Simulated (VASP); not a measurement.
# Zr: convergence, self-consistent run

Zr, P-3m1 (no. 164), 2 atoms in the cell. R2SCAN; PAW potentials Zr_sv (PBE set). VASP 6.6.1. The cell is changed on purpose: last atom moved by 0.08 Å along z, cell strained by +1.0% along z.

Wanted: stress within 0.2 GPa.

What the run is for: stress; Accuracy asked: standard.

POSCAR:
```
Zr
1.0
    3.2320000000      0.0000000000      0.0000000000
   -1.6160000000      2.7989941050      0.0000000000
    0.0000000000      0.0000000000      5.1984700000
Zr
2
Direct
    0.6666666700      0.3333333300      0.7500000000
    0.3333333300      0.6666666700      0.2655430300
```

The series start from Plane-wave cutoff (eV): 300; Smearing width (eV): 0.1; k-point mesh: 13 × 13 × 7; Precision mode (PREC): Accurate; Electronic threshold (eV): 1e-6; Bands in all (NBANDS): 22; Aspherical gradient terms in the spheres (LASPH): yes; Electronic algorithm: ALGO=Normal; Use of symmetry (ISYM): defaults; Kinetic-energy density mixed (LMIXTAU): LMIXTAU=True. Each series keeps the choices made before it, and each single choice may use up half of a tolerance.

## Plane-wave cutoff (eV)

| Plane-wave cutoff (eV) | Stress, largest deviation (GPa) | SCF iterations | Time (s) |
|---|---|---|---|
| 180 | 42.59 | 25 | 44 |
| 230 | 2.62 | 26 | 51 |
| 260 | 0.08 | 25 | 75 |
| 300 | 0.48 | 26 | 83 |
| 340 | 0.64 | 27 | 96 |
| 400 | 0.30 | 20 | 90 |
| 480 | 0.05 | 20 | 99 |
| 600 (reference) | 0.00 | 24 | 322 |

## Smearing width (eV)

| Smearing width (eV) | Stress, largest deviation (GPa) | SCF iterations | Time (s) |
|---|---|---|---|
| 0.4 | 0.31 | 23 | 134 |
| 0.3 | 0.24 | 23 | 141 |
| 0.2 | 0.17 | 23 | 158 |
| 0.15 | 0.15 | 23 | 181 |
| 0.1 | 0.05 | 20 | 99 |
| 0.05 (reference) | 0.00 | 20 | 146 |

These runs use the 13 × 13 × 7 mesh.

## k-point mesh

| k-point mesh | Stress, largest deviation (GPa) | SCF iterations | Time (s) |
|---|---|---|---|
| 4 × 4 × 3 | 2.54 | 20 | 26 |
| 5 × 5 × 3 | 0.43 | 23 | 35 |
| 7 × 7 × 4 | 0.99 | 21 | 53 |
| 9 × 9 × 5 | 0.15 | 23 | 85 |
| 11 × 11 × 6 | 0.04 | 23 | 106 |
| 13 × 13 × 7 | 0.32 | 20 | 99 |
| 15 × 15 × 9 (reference) | 0.00 | 24 | 242 |

## Precision mode (PREC)

| Precision mode (PREC) | Stress, largest deviation (GPa) | SCF iterations | Time (s) |
|---|---|---|---|
| SingleN | 0.03 | 23 | 160 |
| Normal | 0.00 | 24 | 180 |
| Accurate (reference) | 0.00 | 24 | 242 |

## Electronic threshold (eV)

| Electronic threshold (eV) | Stress, largest deviation (GPa) | SCF iterations | Time (s) |
|---|---|---|---|
| 0.001 | 0.57 | 14 | 100 |
| 0.0001 | 0.20 | 17 | 111 |
| 1e-5 | 0.21 | 17 | 108 |
| 1e-6 | 0.01 | 23 | 160 |
| 1e-7 (reference) | 0.00 | 26 | 185 |

## Bands in all (NBANDS)

| Bands in all (NBANDS) | Stress, largest deviation (GPa) | SCF iterations | Time (s) |
|---|---|---|---|
| 13 | 0.17 | 24 | 109 |
| 14 | 0.00 | 23 | 106 |
| 16 | 0.03 | 22 | 98 |
| 18 | 0.00 | 22 | 102 |
| 22 | 0.01 | 23 | 160 |
| 32 (reference) | 0.00 | 23 | 175 |

## Aspherical gradient terms in the spheres (LASPH)

| Aspherical gradient terms in the spheres (LASPH) | Stress, largest deviation (GPa) | SCF iterations | Time (s) |
|---|---|---|---|
| yes | 0.00 | 23 | 106 |
| no | 0.02 | 22 | 76 |

## Electronic algorithm

| Electronic algorithm | Stress, largest deviation (GPa) | SCF iterations | Time (s) |
|---|---|---|---|
| ALGO=Normal | 0.00 | 23 | 106 |
| ALGO=Fast | 0.01 | 42 | 230 |
| ALGO=VeryFast | no result | 120 | 787 |
| ALGO=All ISEARCH=1 | 0.00 | 37 | 170 |
| ALGO=All ISEARCH=0 | 0.00 | 37 | 259 |
| ALGO=Damped TIME=0.4 | no result | 120 | 664 |
| ALGO=Damped TIME=0.1 | no result | 120 | 475 |

## Use of symmetry (ISYM)

| Use of symmetry (ISYM) | Stress, largest deviation (GPa) | SCF iterations | Time (s) |
|---|---|---|---|
| defaults | 0.00 | 23 | 106 |
| ISYM=1 | 0.00 | 23 | 110 |
| ISYM=0 | 0.02 | 22 | 361 |
| ISYM=-1 | 0.04 | 21 | 630 |

## Question

The rows run from the loosest to the tightest (no order: aspherical gradient terms in the spheres, electronic algorithm, use of symmetry). For each series: choose the loosest value from which every tighter one stays within half of the tolerance; where there is no order, keep the first row unless others stay within half of the tolerance and take at least 30 % less time, and then take the fastest.

## Answer

- Plane-wave cutoff (eV): 480
- Smearing width (eV): 0.1
- k-point mesh: 15 × 15 × 9, the tightest run, since the next looser one is off by more than half of the tolerance (convergence isn't shown beyond it)
- Precision mode (PREC): SingleN
- Electronic threshold (eV): 1e-6
- Bands in all (NBANDS): 14
- Aspherical gradient terms in the spheres (LASPH): yes
- Electronic algorithm: ALGO=Normal
- Use of symmetry (ISYM): defaults

## All choices together

| Input | Stress, largest deviation (GPa) | Time (s) |
|---|---|---|
| the program's defaults (naive) | 2.97 | 2.1 |
| chosen settings | 0.10 | 106 |
| reference settings throughout | 0.00 | 542 |

The chosen settings stay within the tolerance of the reference run, but the reference itself isn't shown to be converged in: k-point mesh.

Values of the reference run: Stress: 0.5584, 0, 0, 0, 0.5584, 0, 0, 0, -0.8876 GPa.

## The input

INCAR:
```
SYSTEM = Zr
METAGGA = R2SCAN ; ISMEAR = 1
SIGMA = 0.1 ; LWAVE = .False.
LCHARG = .False. ; ISIF = 2
PREC = SingleN ; LASPH = .True.
LREAL = .False. ; ALGO = Normal
EDIFF = 1E-6 ; NELM = 120
GGA_COMPAT = .False. ; ENCUT = 480
LMIXTAU = .True. ; KPAR = 4
NBANDS = 14
```

KPOINTS:
```
Automatic mesh
0
Gamma
  15 15 9
  0 0 0
```

Commands:
```
cat potpaw_PBE.64/Zr_sv/POTCAR > POTCAR
mpirun -np 4 vasp_std > vasp.out
```

The chosen input took VASP 6.6.1 106 s on 4 cores (Intel Xeon Platinum 8259CL @ 2.50GHz (Skylake/Cascade Lake)), a shared host.

## An input that fails: too few electronic steps

The electronic loop stops at its limit of 5 steps.

Changes against the starting input:
```
- NELM = 120
+ NELM = 5
```
